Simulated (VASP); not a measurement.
# Relaxed cell of NbB2: a test of cutoff and mesh, part 2 of 2

How far does the relaxed cell of NbB2 depend on cutoff and k mesh? The starting structure is a measured crystal structure from the Crystallography Open Database.

VASP 6.6.1.

Results so far: reference 9.10 Å³ an atom; a cutoff of 320 eV 9.07 Å³ an atom; a 4×4×4 mesh 9.10 Å³ an atom.

## Step 5: Relaxation with a cutoff of 540 eV

Level of this step: PBEsol; plane waves and PAW (Nb_sv, B) (VASP).

Against step 2 the input has ENCUT = 540.

The input, INCAR:

```
SYSTEM = NbB2
PREC = Accurate
ENCUT = 540
EDIFF = 1E-06
NELM = 100
ISMEAR = 0
SIGMA = 0.03
LREAL = .FALSE.
ALGO = Normal
GGA = PS
NBANDS = 15
LORBIT = 11
LWAVE = .FALSE.
LCHARG = .FALSE.
KPAR = 2
IBRION = 2
NSW = 50
ISIF = 3
EDIFFG = -0.01
```

The input, POSCAR:

```
NbB2
1.0
    3.1100000000      0.0000000000      0.0000000000
   -1.5550000000      2.6933390058      0.0000000000
    0.0000000000      0.0000000000      3.2700000000
Nb B
1 2
Direct
    0.0000000000      0.0000000000      0.0000000000
    0.6666666667      0.3333333333      0.5000000000
    0.3333333333      0.6666666667      0.5000000000
```

The input, KPOINTS:

```
Automatic mesh
0
Gamma
8 8 6
0 0 0
```

The projector-augmented-wave data sets are Nb_sv and B (PBE family, release 64).

Launch:

```console
mpirun -np 2 vasp_std
```

What it wrote:

```text
[... set-up lines as in an earlier step ...]
 entering main loop
       N       E                     dE             d eps       ncg     rms          rms(c)
DAV:   1     0.148276778725E+03    0.14828E+03   -0.10430E+04  1200   0.129E+03
DAV:   2    -0.235038274374E+02   -0.17178E+03   -0.16693E+03  1438   0.433E+02
DAV:   3    -0.303101964361E+02   -0.68064E+01   -0.66719E+01  1884   0.730E+01
DAV:   4    -0.305693960291E+02   -0.25920E+00   -0.25888E+00  1607   0.131E+01
[...]
DAV:  11    -0.273781026651E+02    0.28111E-04   -0.13025E-04  1711   0.134E-01    0.192E-02
DAV:  12    -0.273780979412E+02    0.47239E-05   -0.17938E-05  1639   0.399E-02    0.342E-03
DAV:  13    -0.273780979695E+02   -0.28332E-07   -0.79882E-07   937   0.988E-03
   1 F= -.27378098E+02 E0= -.27376916E+02  d E =-.273781E+02
[... from here on, the cycles between the ionic steps are left out ...]
   2 F= -.27379643E+02 E0= -.27378854E+02  d E =-.154478E-02
   3 F= -.27379912E+02 E0= -.27379001E+02  d E =-.181383E-02
   4 F= -.27380848E+02 E0= -.27380416E+02  d E =-.936458E-03
   5 F= -.27380905E+02 E0= -.27380384E+02  d E =-.993025E-03
   6 F= -.27380905E+02 E0= -.27380378E+02  d E =-.993675E-03
   7 F= -.27380897E+02 E0= -.27380291E+02  d E =0.812310E-05
   8 F= -.27380941E+02 E0= -.27380376E+02  d E =-.352646E-04
[...]
reached required accuracy - stopping structural energy minimisation
```

Wall time 16 s (2 MPI ranks of Intel Xeon 6975P-C (Granite Rapids), shared host); peak memory 0.3 GiB.

OUTCAR, selected parts (step 5):

```text
  Total       -0.0005011     -0.0005011      0.0089353      0.0000000      0.0000000     -0.0000000
  in kB       -0.0294079     -0.0294079      0.5243889      0.0000000      0.0000000     -0.0000000
  external PRESSURE =       0.1551911 kB  Pullay stress =       0.0000000 kB

 POSITION                                       TOTAL-FORCE (eV/Angst)
 -----------------------------------------------------------------------------------
     -0.00000      0.00000      0.00000         0.000000      0.000000      0.000000
      1.54678      0.89303      1.64699        -0.000000      0.000000      0.000000
     -0.00000      1.78607      1.64699         0.000000     -0.000000     -0.000000
 -----------------------------------------------------------------------------------
    total drift:                               -0.000000      0.000000     -0.000000

  FREE ENERGIE OF THE ION-ELECTRON SYSTEM (eV)
  ---------------------------------------------------
  free  energy   TOTEN  =       -27.3809407342 eV

  energy  without entropy=      -27.3798104468  energy(sigma->0) =      -27.38037559

[... 2 parts as in an earlier step ...]

[... 2 further parts left out ...]
[key lines of the parts left out:]
E-fermi :  12.6907
```

With a cutoff of 540 eV the cell ends at 9.100 Å³ an atom, +0.02 % from the reference.

## Step 6: Relaxation with a 12×12×10 mesh

Against step 2 the input has a 12×12×10 mesh.

INCAR, as its differences from that of step 5:

```diff
@@ -2,3 +2,3 @@
 PREC = Accurate
-ENCUT = 540
+ENCUT = 450
 EDIFF = 1E-06
```

POSCAR is that of step 5.

The input, KPOINTS:

```
Automatic mesh
0
Gamma
12 12 10
0 0 0
```

Launch:

```console
mpirun -np 2 vasp_std
```

What it wrote:

```text
[... set-up lines as in an earlier step ...]
 entering main loop
       N       E                     dE             d eps       ncg     rms          rms(c)
DAV:   1     0.120850117299E+03    0.12085E+03   -0.92384E+03  3436   0.112E+03
DAV:   2    -0.251779035555E+02   -0.14603E+03   -0.14169E+03  4204   0.383E+02
DAV:   3    -0.303461280933E+02   -0.51682E+01   -0.50854E+01  5272   0.624E+01
DAV:   4    -0.305715115677E+02   -0.22538E+00   -0.22523E+00  4729   0.121E+01
[...]
DAV:  11    -0.274046561723E+02    0.13399E-05   -0.36042E-05  5130   0.656E-02    0.131E-02
DAV:  12    -0.274046549334E+02    0.12389E-05   -0.29871E-06  3908   0.134E-02    0.242E-03
DAV:  13    -0.274046549732E+02   -0.39777E-07   -0.54642E-07  2487   0.903E-03
   1 F= -.27404655E+02 E0= -.27404205E+02  d E =-.274047E+02
[...]
2 F= -.27405623E+02 E0= -.27405116E+02  d E =-.967979E-03
[...]
3 F= -.27406700E+02 E0= -.27406230E+02  d E =-.204509E-02
[...]
4 F= -.27407172E+02 E0= -.27406653E+02  d E =-.471718E-03
[...]
5 F= -.27407197E+02 E0= -.27406687E+02  d E =-.496917E-03
[...]
reached required accuracy - stopping structural energy minimisation
```

Run time: 21 s. Hardware: 2 MPI ranks; peak memory 0.32 GiB; 39 s of CPU time.

Parts of OUTCAR (step 6):

```text
  Total       -0.0135813     -0.0135813     -0.0106405      0.0000000      0.0000000      0.0000000
  in kB       -0.7978803     -0.7978803     -0.6251119      0.0000000      0.0000000      0.0000000
  external PRESSURE =      -0.7402908 kB  Pullay stress =       0.0000000 kB

 POSITION                                       TOTAL-FORCE (eV/Angst)
 -----------------------------------------------------------------------------------
      0.00000      0.00000      0.00000        -0.000000     -0.000000     -0.000000
      1.54763      0.89353      1.64345        -0.000000      0.000000      0.000000
     -0.00000      1.78705      1.64345         0.000000     -0.000000     -0.000000
 -----------------------------------------------------------------------------------
    total drift:                                0.000000      0.000000     -0.000000

  FREE ENERGIE OF THE ION-ELECTRON SYSTEM (eV)
  ---------------------------------------------------
  free  energy   TOTEN  =       -27.4071969827 eV

  energy  without entropy=      -27.4061764068  energy(sigma->0) =      -27.40668669

[... 1 part as in an earlier step ...]

[... 3 further parts left out ...]
[key lines of the parts left out:]
E-fermi :  12.6775
```

With a 12×12×10 mesh the cell ends at 9.091 Å³ an atom, -0.08 % from the reference.

## Step 7: The runs compared

| run | volume (Å³/atom) | change (%) | pressure left (GPa) | core minutes |
| --- | --- | --- | --- | --- |
| reference | 9.098 | - | 0.01 | 0.38 |
| a cutoff of 320 eV | 9.07 | -0.31 | 0.0 | 0.313 |
| a 4×4×4 mesh | 9.103 | 0.06 | 0.07 | 0.133 |
| a cutoff of 540 eV | 9.1 | 0.02 | 0.02 | 0.527 |
| a 12×12×10 mesh | 9.091 | -0.08 | -0.07 | 0.7 |

Core minutes are wall time times ranks, summed over the relaxations behind a row (those for a bulk modulus apart), on shared hosts.

## Step 8: Outcome

| Item | Value |
| --- | --- |
| volume of the reference | 9.098 Å³/atom |
| volume against the reference, a cutoff of 320 eV | -0.31 % |
| volume against the reference, a 4×4×4 mesh | +0.06 % |
| volume against the reference, a cutoff of 540 eV | +0.02 % |
| volume against the reference, a 12×12×10 mesh | -0.08 % |

The volume moves most with a cutoff of 320 eV: -0.31 % against the reference (450 eV, 8×8×6 mesh). On finer settings it changes by +0.02 % with a cutoff of 540 eV and -0.08 % with a 12×12×10 mesh. The axes move most with a 4×4×4 mesh: a by +1.2 % and c by -2.2 %, which partly cancels in the volume. The relaxations stop with up to 0.07 GPa left, which at a bulk modulus of 50 GPa, to name a scale, is 0.15 % of the volume, and more along a soft axis. A cell that shrinks at the lower cutoff is the usual mark of Pulay stress, the error that a plane-wave basis makes when it is kept while the volume changes. Further runs on this material are not shown.

[Lines on the potential files, build, host, timing and source positions are cut from VASP's logs without a mark.]

[Logs are printed without paths, hosts, clocks, repeated set-up lines and the standing remarks that a program may print on its own settings, such as how far it seeks lower states.]

[Hosts, paths, dates, database ids (printed as entryN), source tags and the programs' standing remarks are cut or masked in the printed files.]
